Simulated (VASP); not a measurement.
# Cs3Cd (R-3m) in VASP: single point with PBEsol

Aim: the single point of Cs3Cd with PBEsol.

Program: VASP 6.6.1. These are calculated values, not measurements. Logs are shortened: lines on timing, memory, paths and dates and some standing lists are left out, and cuts for length are marked.

## (1) The cell of the first run

The structure is trigonal, space group R-3m (No. 166). Conventional cell: a = 4.342 Å, b = 4.342 Å, c = 38.797 Å, α = 90.00°, β = 90.00°, γ = 120.00°. Within 5.3 Å of Cs (site symmetry 3m) lie 3 Cd at 4.06 Å and 9 Cs at 4.13 to 4.34 Å. Cs (site symmetry -3m) has 12 Cs at 4.13 to 4.34 Å within 5.4 Å. Within 5.3 Å of Cd (site symmetry -3m) lie 6 Cs at 4.06 Å and 6 Cd at 4.34 Å.

## (2) Single point, PBEsol (Li replaced by Cs, lengths x 1.395, strained)

File INCAR:

```
SYSTEM = Cs3Cd
ALGO = Normal
EDIFF = 1E-7
ENCUT = 520
GGA = PS
ISIF = 2
ISMEAR = 0
LASPH = .TRUE.
LCHARG = .TRUE.
LELF = .TRUE.
LREAL = .FALSE.
LVHAR = .TRUE.
LWAVE = .FALSE.
NBANDS = 28
NELM = 100
PREC = Accurate
SIGMA = 0.1
```

File KPOINTS:

```
k-points
0
G
  6 6 6
  0 0 0
```

File POSCAR:

```
Cs3Cd
1.0
    2.1709462884      1.2533964241     12.9324953279
   -2.1709462884      1.2533964241     12.9324953279
    0.0000000000     -2.5067928480     12.9324953279
Cs Cd
3 1
Direct
    0.2511640000      0.2511640000      0.2511640000
    0.5000000000      0.5000000000      0.5000000000
    0.7488360000      0.7488360000      0.7488360000
    0.0000000000      0.0000000000      0.0000000000
```

Potentials or basis: VASP PAW PBE potentials, release 64 (Cs_sv, Cd).

On the command line:

```console
$ cat potpaw_PBE.64/Cs_sv/POTCAR potpaw_PBE.64/Cd/POTCAR > POTCAR
$ mpirun -np 1 vasp_std > vasp.out
```

OUTCAR:

```text
SYSTEM = Cs3Cd
   EDIFF = 1E-7
   ENCUT = 520
   GGA = PS
   ISIF = 2
   ISMEAR = 0
   LASPH = .TRUE.
   LREAL = .FALSE.
   NELM = 100
   PREC = Accurate

 ion  position               nearest neighbor table
   1  0.251  0.251  0.251-
   2  0.500  0.500  0.500-
   3  0.749  0.749  0.749-
   4  0.000  0.000  0.000-

  LATTYP: Found a trigonal (rhomboedric) cell.
 ALAT       =    13.1732093959
 COS(alpha) =     0.9456818509

  Lattice vectors:

 A1 = (   2.1709462884,   1.2533964241,  12.9324953279)
 A2 = (  -2.1709462884,   1.2533964241,  12.9324953279)
 A3 = (   0.0000000000,  -2.5067928480,  12.9324953279)

Analysis of symmetry for initial positions (statically):
=====================================================================
 Subroutine PRICEL returns:
 Original cell was already a primitive cell.

 Routine SETGRP: Setting up the symmetry group for a
 trigonal (rhombohedral) supercell.

 Subroutine GETGRP returns: Found 12 space group operations
 (whereof 12 operations were pure point group operations)
 out of a pool of 12 trial point group operations.

The static configuration has the point symmetry D_3d.

Analysis of symmetry for dynamics (positions and initial velocities):
=====================================================================
 Subroutine PRICEL returns:
 Original cell was already a primitive cell.

 Routine SETGRP: Setting up the symmetry group for a
 trigonal (rhombohedral) supercell.

 Subroutine GETGRP returns: Found 12 space group operations
 (whereof 12 operations were pure point group operations)
 out of a pool of 12 trial point group operations.

The dynamic configuration has the point symmetry D_3d.

 Subroutine INISYM returns: Found 12 space group operations
 (whereof 12 operations are pure point group operations),
 and found     1 'primitive' translations

----------------------------------------------------------------------------------------

                                     Primitive cell

  volume of cell :     211.1403

  direct lattice vectors                    reciprocal lattice vectors
     2.170946288  1.253396424 12.932495328     0.230314312  0.132972030  0.025774866
    -2.170946288  1.253396424 12.932495328    -0.230314312  0.132972030  0.025774866
[... 79 lines left out ...]
 SYSTEM =  Cs3Cd
   PREC   = accura    normal or accurate (medium, high low for compatibility)
   ISTART =      0    job   : 0-new  1-cont  2-samecut
   ICHARG =      2    charge: 1-file 2-atom 10-const
   ISPIN  =      1    spin polarized calculation?
   LNONCOLLINEAR =      F non collinear calculations
   LSORBIT =      F    spin-orbit coupling
   LASPH  =      T    aspherical Exc in radial PAW
   ENCUT  =  520.0 eV  38.22 Ry    6.18 a.u.  24.49 24.49 24.49*2*pi/ulx,y,z
   NELM   =    100;   NELMIN=  2; NELMDL= -5     # of ELM steps
   EDIFF  = 0.1E-06   stopping-criterion for ELM
   LREAL  =      F    real-space projection
   EDIFFG = 0.1E-05   stopping-criterion for IOM
   NSW    =      0    number of steps for IOM
   IBRION =     -1    ionic relax: 0-MD 1-quasi-New 2-CG
   NFREE  =      0    steps in history (QN), initial steepest desc. (CG)
   ISIF   =      2    stress and relaxation
   ISYM   =      2    0-nonsym 1-usesym 2-fastsym
   POTIM  = 0.5000    time-step for ionic-motion
   TEBEG  =    0.0;   TEEND  =   0.0 temperature during run
   PSTRESS=    0.0 pullay stress
   NELECT =      39.0000    total number of electrons
   NUPDOWN=      -1.0000    fix difference up-down
   EMIN   =  10.00;   EMAX   =-10.00  energy-range for DOS
   EFERMI =   0.00;   METHOD = LEGACY
   ISMEAR =     0;   SIGMA  =   0.10  broadening in eV -4-tet -1-fermi 0-gaus
   EFERMI_NEDOS =   21; number of points for ismear=-14 and -15
   IALGO  =     38    algorithm
   IMIX   =      4    mixing-type and parameters
     AMIX     =   0.40;   BMIX     =  1.00
     AMIX_MAG =   1.60;   BMIX_MAG =  1.00
  volume/ion in A,a.u.               =      52.79       356.21
  Fermi-wavevector in a.u.,A,eV,Ry     =   0.932336  1.761860 11.826881  0.869251
  Thomas-Fermi vector in A             =   2.058924
   LORBIT       =      0    0 simple, 1 ext, 2 COOP (PROOUT), +10 PAW based schemes
   GGA     = PS    functional components
   LHFCALC =     F    Hartree Fock is set to
   AEXX    =    0.0000 exact exchange contribution
   IVDW    =     0    specifies the selected vdW correction
   LEPSILON=     F    determine dielectric tensor
   LRPA    =     F    only Hartree local field effects (RPA)
 non-spin polarized calculation
 Gauss-broadening in eV      SIGMA  =   0.10
  energy-cutoff  :      520.00
  volume of cell :      211.14
 maximum number of plane-waves:      5708
 NGX is ok and might be reduce to    98
   NGX = 49   NGY = 49   NGZ = 49

 number of electron      39.0000004 magnetization

 Free energy of the ion-electron system (eV)
  ---------------------------------------------------
  ext. energy  EPLUGINS =         0.00000000
  ---------------------------------------------------
  free energy    TOTEN  =        -2.65074982 eV

  energy without entropy =       -2.62816601  energy(sigma->0) =       -2.63945792

 E-fermi :   2.1886     XC(G=0):  -7.7772

 val. band max:        2.1591872369   @ k =   0.5000   0.1667   0.1667
 cond. band min:       2.2047291422   @ k =  -0.3333   0.1667   0.1667
 fundamental gap:      0.0455419053
 Fermi energy:         2.1885872943

 k-point     1 :       0.0000    0.0000    0.0000
  band No.  band energies     occupation
      1     -21.6124      2.00000
      2     -21.4506      2.00000
      3     -21.4134      2.00000
      4      -8.9760      2.00000
      5      -8.3696      2.00000
      6      -8.0371      2.00000
[... 733 lines left out ...]
     27       4.6307      0.00000
     28       4.9638      0.00000

 [... further k-points ...]
[... 5 lines left out ...]
  --------------------------------------------------------------------------------------
  -------------------------------------------------------------------------------------
  Total        2.2519318      2.2519318      1.3656009      0.0000000      0.0000000      0.0000000
  in kB       17.0881362     17.0881362     10.3624694      0.0000000      0.0000000      0.0000000
  external PRESSURE =      14.8462472 kB  Pullay stress =       0.0000000 kB

 VOLUME and BASIS-vectors are now :
 -----------------------------------------------------------------------------
  energy-cutoff  :      520.00
  volume of cell :      211.14
      direct lattice vectors                 reciprocal lattice vectors
     2.170946288  1.253396424 12.932495328     0.230314312  0.132972030  0.025774866
    -2.170946288  1.253396424 12.932495328    -0.230314312  0.132972030  0.025774866
     0.000000000 -2.506792848 12.932495328     0.000000000 -0.265944060  0.025774866

 POSITION                                       TOTAL-FORCE (eV/Angst)
 -----------------------------------------------------------------------------------
      0.00000      0.00000      9.74453         0.000000      0.000000      0.668007
      0.00000      0.00000     19.39874         0.000000      0.000000     -0.000000
      0.00000      0.00000     29.05295         0.000000     -0.000000     -0.668007
      0.00000      0.00000      0.00000         0.000000     -0.000000      0.000000
 -----------------------------------------------------------------------------------
    total drift:                                0.000000      0.000000      0.000000

  FREE ENERGIE OF THE ION-ELECTRON SYSTEM (eV)
  ---------------------------------------------------
  free  energy   TOTEN  =        -2.6507498167 eV

  energy  without entropy=       -2.6281660141  energy(sigma->0) =       -2.63945792
```

stdout:

```text
POSCAR found type information on POSCAR CsCd
 POSCAR found :  2 types and       4 ions
 scaLAPACK will be used
 -----------------------------------------------------------------------------
|                                                                             |
|                                                                             |
|     You enforced a specific xc type in the INCAR file but a different       |
|     I HOPE YOU KNOW WHAT YOU ARE DOING!                                     |
|                                                                             |
 -----------------------------------------------------------------------------

 LDA part: xc-table for (Slater+PW92), standard interpolation
 POSCAR, INCAR and KPOINTS ok, starting setup
 FFT: planning ... GRIDC
 FFT: planning ... GRID_SOFT
 FFT: planning ... GRID
 WAVECAR not read
 entering main loop
```

Run time: 36 min. Hardware: 1 thread of AMD EPYC 7R43 (Zen 3), shared host; peak memory 1.5 GiB.

What came out:

```yaml
Free_energy: -2.6507 eV
Pressure: 1.5 GPa
Largest_force: 0.668 eV/Å
```

Forces on the atoms (eV/Å):
```
Cs   0.000  0.000  0.668
Cs   0.000  0.000  0.000
Cs   0.000  0.000 -0.668
Cd   0.000  0.000  0.000
```

Caveat: the cell differs from its parent crystal (Li replaced by Cs, lengths x 1.395, strained); the PAW data sets were made with another functional, which shifts forces and pressure a little; spin-orbit coupling is left out, which moves the levels of the heavy elements.
